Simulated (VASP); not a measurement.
# HfBe5 (P6/mmm) in VASP: further runs

The runs below take HfBe5 through single point, relaxation of cell and atoms, with PBE.

All numbers are computed with VASP 6.6.1; they aren't measurements. Logs are shortened: lines on timing, memory, paths and dates and some standing lists are left out, and cuts for length are marked.

### 1 The structure

The structure is hexagonal, space group P6/mmm (No. 191). Conventional cell: a = 4.527 Å, b = 4.527 Å, c = 3.435 Å, α = 90.00°, β = 90.00°, γ = 120.00°. Hf (site symmetry 6/mmm) is surrounded by 18 Be at 2.61 to 2.84 Å. Be (site symmetry -6m2) is surrounded by 6 Be at 2.16 Å. Be (site symmetry mmm) has 8 Be at 2.16 to 2.26 Å as nearest neighbours.

The cell comes from a database or a generator and needn't be the stable form of this composition.

### 2 Single point, PBE

The input, INCAR:

```
  PREC = Accurate
  ENCUT = 520
  EDIFF = 1E-6
  ISMEAR = 0
  SIGMA = 0.1
  LREAL = False
  LASPH = True
  NELM = 80
  ALGO = Fast
  ISIF = 2
  LWAVE = False
  LCHARG = False
  GGA = PE
  NBANDS = 19
```

The input, KPOINTS:

```
regular mesh
0
Gamma
  9 9 12
```

The input, POSCAR:

```
HfBe5
1.0
    4.5269288409      0.0000000000      0.0000000000
   -2.2634644204      3.9204353773      0.0000000000
    0.0000000000      0.0000000000      3.4349961825
Hf Be
1 5
Direct
    0.0000000000      0.0000000000      0.0000000000
    0.3333333333      0.6666666667      0.0000000000
    0.6666666667      0.3333333333      0.0000000000
    0.5000000000      0.0000000000      0.5000000000
    0.5000000000      0.5000000000      0.5000000000
    0.0000000000      0.5000000000      0.5000000000
```

Potentials or basis: VASP PAW PBE potentials, release 64 (Hf_pv, Be).

On the command line:

```sh
$ cat potpaw_PBE.64/Hf_pv/POTCAR potpaw_PBE.64/Be/POTCAR > POTCAR
$ mpirun -np 1 vasp_std > vasp.out
```

OUTCAR:

```text
PREC = Accurate
   ENCUT = 520
   EDIFF = 1E-6
   ISMEAR = 0
   LREAL = False
   LASPH = True
   NELM = 80
   ISIF = 2
   GGA = PE

 ion  position               nearest neighbor table
   1  0.000  0.000  0.000-   2 2.61   3 2.61   2 2.61   3 2.61   3 2.61   2 2.61   6 2.84   6 2.84
                             6 2.84   6 2.84   5 2.84   5 2.84   5 2.84   5 2.84   4 2.84   4 2.84
   2  0.333  0.667  0.000-   4 2.16   4 2.16   6 2.16   6 2.16   5 2.16   5 2.16   1 2.61   1 2.61
                             1 2.61
   3  0.667  0.333  0.000-   4 2.16   4 2.16   6 2.16   6 2.16   5 2.16   5 2.16   1 2.61   1 2.61
                             1 2.61
   4  0.500  0.000  0.500-   2 2.16   3 2.16   2 2.16   3 2.16   5 2.26   5 2.26   6 2.26   6 2.26
                             1 2.84   1 2.84   1 2.84   1 2.84
   5  0.500  0.500  0.500-   2 2.16   3 2.16   2 2.16   3 2.16   4 2.26   4 2.26   6 2.26   6 2.26
                             1 2.84   1 2.84   1 2.84   1 2.84
   6  0.000  0.500  0.500-   2 2.16   3 2.16   2 2.16   3 2.16   4 2.26   4 2.26   5 2.26   5 2.26
                             1 2.84   1 2.84   1 2.84   1 2.84

  LATTYP: Found a hexagonal cell.
 ALAT       =     4.5269288409
 C/A-ratio  =     0.7587917335

  Lattice vectors:

 A1 = (   4.5269288409,   0.0000000000,   0.0000000000)
 A2 = (  -2.2634644204,   3.9204353773,   0.0000000000)
 A3 = (   0.0000000000,   0.0000000000,   3.4349961825)

Analysis of symmetry for initial positions (statically):
=====================================================================
 Subroutine PRICEL returns:
 Original cell was already a primitive cell.

 Routine SETGRP: Setting up the symmetry group for a
 hexagonal supercell.

 Subroutine GETGRP returns: Found 24 space group operations
 (whereof 24 operations were pure point group operations)
 out of a pool of 24 trial point group operations.

The static configuration has the point symmetry D_6h.

Analysis of symmetry for dynamics (positions and initial velocities):
=====================================================================
 Subroutine PRICEL returns:
 Original cell was already a primitive cell.

 Routine SETGRP: Setting up the symmetry group for a
 hexagonal supercell.

 Subroutine GETGRP returns: Found 24 space group operations
 (whereof 24 operations were pure point group operations)
 out of a pool of 24 trial point group operations.

The dynamic configuration has the point symmetry D_6h.

 Subroutine INISYM returns: Found 24 space group operations
 (whereof 24 operations are pure point group operations),
 and found     1 'primitive' translations

----------------------------------------------------------------------------------------
[... 99 lines left out ...]
   ENCUT  =  520.0 eV  38.22 Ry    6.18 a.u.   8.42  8.42  6.39*2*pi/ulx,y,z
   NELM   =     80;   NELMIN=  2; NELMDL= -5     # of ELM steps
   EDIFF  = 0.1E-05   stopping-criterion for ELM
   LREAL  =      F    real-space projection
[... 7 lines left out ...]
   TEBEG  =    0.0;   TEEND  =   0.0 temperature during run
   PSTRESS=    0.0 pullay stress
   NELECT =      20.0000    total number of electrons
   NUPDOWN=      -1.0000    fix difference up-down
   EMIN   =  10.00;   EMAX   =-10.00  energy-range for DOS
   EFERMI =   0.00;   METHOD = LEGACY
   ISMEAR =     0;   SIGMA  =   0.10  broadening in eV -4-tet -1-fermi 0-gaus
   EFERMI_NEDOS =   21; number of points for ismear=-14 and -15
   IALGO  =     68    algorithm
   IMIX   =      4    mixing-type and parameters
     AMIX     =   0.40;   BMIX     =  1.00
     AMIX_MAG =   1.60;   BMIX_MAG =  1.00
  volume/ion in A,a.u.               =      10.16        68.57
  Fermi-wavevector in a.u.,A,eV,Ry     =   1.129094  2.133678 17.345431  1.274853
  Thomas-Fermi vector in A             =   2.265786
   LORBIT       =      0    0 simple, 1 ext, 2 COOP (PROOUT), +10 PAW based schemes
   GGA     = PE    functional components
   LHFCALC =     F    Hartree Fock is set to
   AEXX    =    0.0000 exact exchange contribution
   IVDW    =     0    specifies the selected vdW correction
   LEPSILON=     F    determine dielectric tensor
   LRPA    =     F    only Hartree local field effects (RPA)
 non-spin polarized calculation
 RMM-DIIS sequential band-by-band and
 Gauss-broadening in eV      SIGMA  =   0.10
  energy-cutoff  :      520.00
  volume of cell :       60.96
 maximum number of plane-waves:      1669
 NGX is ok and might be reduce to    36
   NGX = 17   NGY = 17   NGZ = 13

 number of electron      20.0000000 magnetization

 Free energy of the ion-electron system (eV)
  ---------------------------------------------------
  ext. energy  EPLUGINS =         0.00000000
  ---------------------------------------------------
  free energy    TOTEN  =       -30.11876275 eV

  energy without entropy =      -30.11127814  energy(sigma->0) =      -30.11502045

 E-fermi :   5.6210     XC(G=0): -10.9199

 val. band max:        5.6078626740   @ k =   0.3333   0.2222   0.0833
 cond. band min:       5.6393673240   @ k =   0.4444   0.0000   0.0833
 fundamental gap:      0.0315046501
 Fermi energy:         5.6210097939

 k-point     1 :       0.0000    0.0000    0.0000
  band No.  band energies     occupation
      1     -24.6499      2.00000
      2     -24.6499      2.00000
      3     -24.4369      2.00000
      4      -3.8832      2.00000
      5       2.1698      2.00000
      6       2.2033      2.00000
[... 505 lines left out ...]
      6      -0.3495      2.00000
[... 11 lines left out ...]
     18      12.1492      0.00000
     19      12.7991      0.00000

 [... further k-points ...]
[... 5 lines left out ...]
  --------------------------------------------------------------------------------------
  -------------------------------------------------------------------------------------
  Total        0.0100367      0.0100367      0.0209048      0.0000000     -0.0000000      0.0000000
  in kB        0.2637761      0.2637761      0.5494046      0.0000000     -0.0000000      0.0000000
  external PRESSURE =       0.3589856 kB  Pullay stress =       0.0000000 kB

 VOLUME and BASIS-vectors are now :
 -----------------------------------------------------------------------------
  energy-cutoff  :      520.00
  volume of cell :       60.96
      direct lattice vectors                 reciprocal lattice vectors
     4.526928841  0.000000000  0.000000000     0.220900313  0.127536855  0.000000000
    -2.263464420  3.920435377  0.000000000     0.000000000  0.255073711  0.000000000
     0.000000000  0.000000000  3.434996182     0.000000000  0.000000000  0.291121139

 POSITION                                       TOTAL-FORCE (eV/Angst)
 -----------------------------------------------------------------------------------
      0.00000      0.00000      0.00000        -0.000000      0.000000      0.000000
     -0.00000      2.61362      0.00000        -0.000000      0.000000     -0.000000
      2.26346      1.30681      0.00000         0.000000     -0.000000      0.000000
      2.26346      0.00000      1.71750        -0.000000      0.000000      0.000000
      1.13173      1.96022      1.71750        -0.000000      0.000000      0.000000
     -1.13173      1.96022      1.71750        -0.000000      0.000000      0.000000
 -----------------------------------------------------------------------------------
    total drift:                                0.000000     -0.000000     -0.000000

  FREE ENERGIE OF THE ION-ELECTRON SYSTEM (eV)
  ---------------------------------------------------
  free  energy   TOTEN  =       -30.1187627522 eV

  energy  without entropy=      -30.1112781388  energy(sigma->0) =      -30.11502045
```

stdout:

```text
POSCAR found type information on POSCAR HfBe
 POSCAR found :  2 types and       6 ions
 scaLAPACK will be used
 LDA part: xc-table for (Slater+PW92), standard interpolation
 POSCAR, INCAR and KPOINTS ok, starting setup
 FFT: planning ... GRIDC
 FFT: planning ... GRID_SOFT
 FFT: planning ... GRID
 WAVECAR not read
 entering main loop
```

It took 73 s on 1 thread of Intel Xeon Platinum 8488C (Sapphire Rapids), shared host; peak memory 0.24 GiB.

What came out:

```
Free energy            : -30.1188 eV
Pressure               : 0.0 GPa
Band gap on the k mesh : none (metal or under the smearing width)
```

Levels at points of the mesh, in eV from the Fermi level:
```csv
k point,band 8,band 9,band 10,band 11,band 12,band 13
"(0.00, 0.00, 0.00)",-1.38,-1.05,-0.82,-0.82,2.96,2.96
"(0.00, 0.00, 0.50)",-2.94,-1.90,-1.90,3.25,3.65,3.65
```

The run has no spin-orbit coupling, so splittings on Hf are missing.

### 3 Relaxation of cell and atoms, PBE

The input, INCAR:

```
SYSTEM = HfBe5
PREC = Accurate ; ENCUT = 600
EDIFF = 1E-6 ; ISMEAR = 0
SIGMA = 0.1 ; LREAL = .FALSE.
LASPH = .TRUE. ; NELM = 80
ALGO = Normal ; ISIF = 3
LWAVE = .FALSE. ; LCHARG = .FALSE.
GGA = PE ; IBRION = 2
NSW = 100 ; EDIFFG = -0.01
```

The input, KPOINTS:

```
regular mesh
0
G
  9 9 12
  0 0 0
```

The input, POSCAR:

```
HfBe5
1.0
    4.5194025000      0.0000000000      0.0000000000
   -2.2597012500      3.9139173000      0.0000000000
    0.0000000000      0.0000000000      3.4396903500
Hf Be
1 5
Direct
    0.0000000000      0.0000000000      0.0000000000
    0.3333333400      0.6666666900      0.0000000000
    0.6666666900      0.3333333400      0.0000000000
    0.5000000000      0.0000000000      0.5000000000
    0.5000000000      0.5000000000      0.5000000000
    0.0000000000      0.5000000000      0.5000000000
```

Potentials or basis: VASP PAW PBE potentials, release 64 (Hf_pv, Be).

On the command line:

```sh
$ cat potpaw_PBE.64/Hf_pv/POTCAR potpaw_PBE.64/Be/POTCAR > POTCAR
$ mpirun -np 1 vasp_std > vasp.out
```

Wall time 75 s (1 thread of Intel Xeon Platinum 8488C (Sapphire Rapids), shared host); peak memory 0.25 GiB.

It converged, with:

* Free energy: -30.1191 eV
* Relaxed volume: 10.16 Å³/atom
* Relaxed cell: a = 4.527 Å, b = 4.527 Å, c = 3.436 Å, α = 90.00°, β = 90.00°, γ = 120.00°
* Space group after relaxing (to 0.05 Å): P6/mmm (No. 191)
* Energy gained by relaxing: 0.1 meV/atom
* Ionic steps: 4
* Pressure after relaxing: 0.0 GPa
* Band gap on the k mesh: none (metal or under the smearing width)

Step by step:
| step | energy change (eV) | largest force (eV/Å) | pressure (GPa) | volume (Å³) |
| --- | --- | --- | --- | --- |
| 1 | 0.0000 | 0.0000 | 0.31 | 60.84 |
| 2 | -0.0003 | 0.0000 | -0.08 | 61.01 |
| 3 | -0.0003 | 0.0000 | -0.08 | 61.02 |
| 4 | -0.0004 | 0.0000 | -0.02 | 60.98 |

Final structure:
```yaml
crystal:
  lattice:
    - [4.52713, 0.00000, 0.00000]
    - [-2.26356, 3.92061, 0.00000]
    - [0.00000, 0.00000, 3.43579]
  atoms:
    - { symbol: Hf, position: [0.00000, 0.00000, 0.00000] }
    - { symbol: Be, position: [0.33333, 0.66667, 0.00000] }
    - { symbol: Be, position: [0.66667, 0.33333, 0.00000] }
    - { symbol: Be, position: [0.50000, 0.00000, 0.50000] }
    - { symbol: Be, position: [0.50000, 0.50000, 0.50000] }
    - { symbol: Be, position: [0.00000, 0.50000, 0.50000] }
```

Levels at points of the mesh, in eV from the Fermi level:
```csv
k point,band 8,band 9,band 10,band 11,band 12,band 13
"(0.00, 0.00, 0.00)",-1.39,-1.05,-0.82,-0.82,2.95,2.95
"(0.00, 0.00, 0.50)",-2.94,-1.90,-1.90,3.25,3.65,3.65
```

The run has no spin-orbit coupling, so splittings on Hf are missing.

### 4 Single point, PBE

The input, INCAR:

```
SYSTEM = HfBe5
PREC = Accurate
ENCUT = 520
EDIFF = 1E-7
ISMEAR = 0
SIGMA = 0.1
LREAL = .FALSE.
LASPH = .TRUE.
NELM = 80
ALGO = Fast
ISIF = 2
LWAVE = .FALSE.
LCHARG = .TRUE.
GGA = PE
LELF = .TRUE.
LVHAR = .TRUE.
NBANDS = 19
```

The input, KPOINTS:

```
regular mesh
0
G
  6 6 6
  0 0 0
```

POSCAR is that of step 3.

On the command line:

```sh
$ cat potpaw_PBE.64/Hf_pv/POTCAR potpaw_PBE.64/Be/POTCAR > POTCAR
$ mpirun -np 1 vasp_std > vasp.out
```

It took 26 s on 1 thread of Intel Xeon Platinum 8488C (Sapphire Rapids), shared host; peak memory 0.19 GiB.

It converged, with:

| Item | Value |
| --- | --- |
| Free energy | -30.1547 eV |
| Pressure | 0.2 GPa |
| Band gap on the k mesh | none (metal or under the smearing width) |

Stress tensor (GPa, compression positive):
```
 0.41  0.00  0.00
 0.00  0.41  0.00
 0.00  0.00 -0.13
```

Levels at points of the mesh, in eV from the Fermi level:
```
           k point  band 6  band 7  band 8  band 9  band 10  band 11  band 12  band 13  band 14  band 15
(0.00, 0.00, 0.00)   -3.47   -3.47   -1.48   -1.09    -0.86    -0.86     2.91     2.91     4.56     5.56
(0.50, 0.00, 0.00)   -3.85   -3.11   -1.33   -0.28    -0.02     1.34     2.12     2.86     3.13     4.71
(0.00, 0.00, 0.50)   -3.21   -3.00   -3.00   -1.94    -1.94     3.21     3.61     3.61     4.06     4.06
(0.50, 0.00, 0.50)   -4.88   -4.79   -2.21   -1.68    -1.24     0.05     1.20     3.00     5.66     5.67
```

### 5 Summary

| task | cell | k mesh | cutoff (eV) | gap on the mesh (eV) | pressure (GPa) |
| --- | --- | --- | --- | --- | --- |
| single point | P6/mmm, 10.16 Å³/atom | 9 × 9 × 12 | 520 | none | 0.0 |
| relaxation of cell and atoms | relaxed | 9 × 9 × 12 | 600 | none | 0.0 |
| single point | P6/mmm, 10.14 Å³/atom | 6 × 6 × 6 | 520 | none | 0.2 |

Alike in all rows: level PBE; potentials or basis VASP PAW PBE potentials, release 64 (Hf_pv, Be); no spin polarisation; smearing gaussian 0.1 eV.

Total energies depend on the potentials used, so only differences within one code and one set of settings carry meaning.
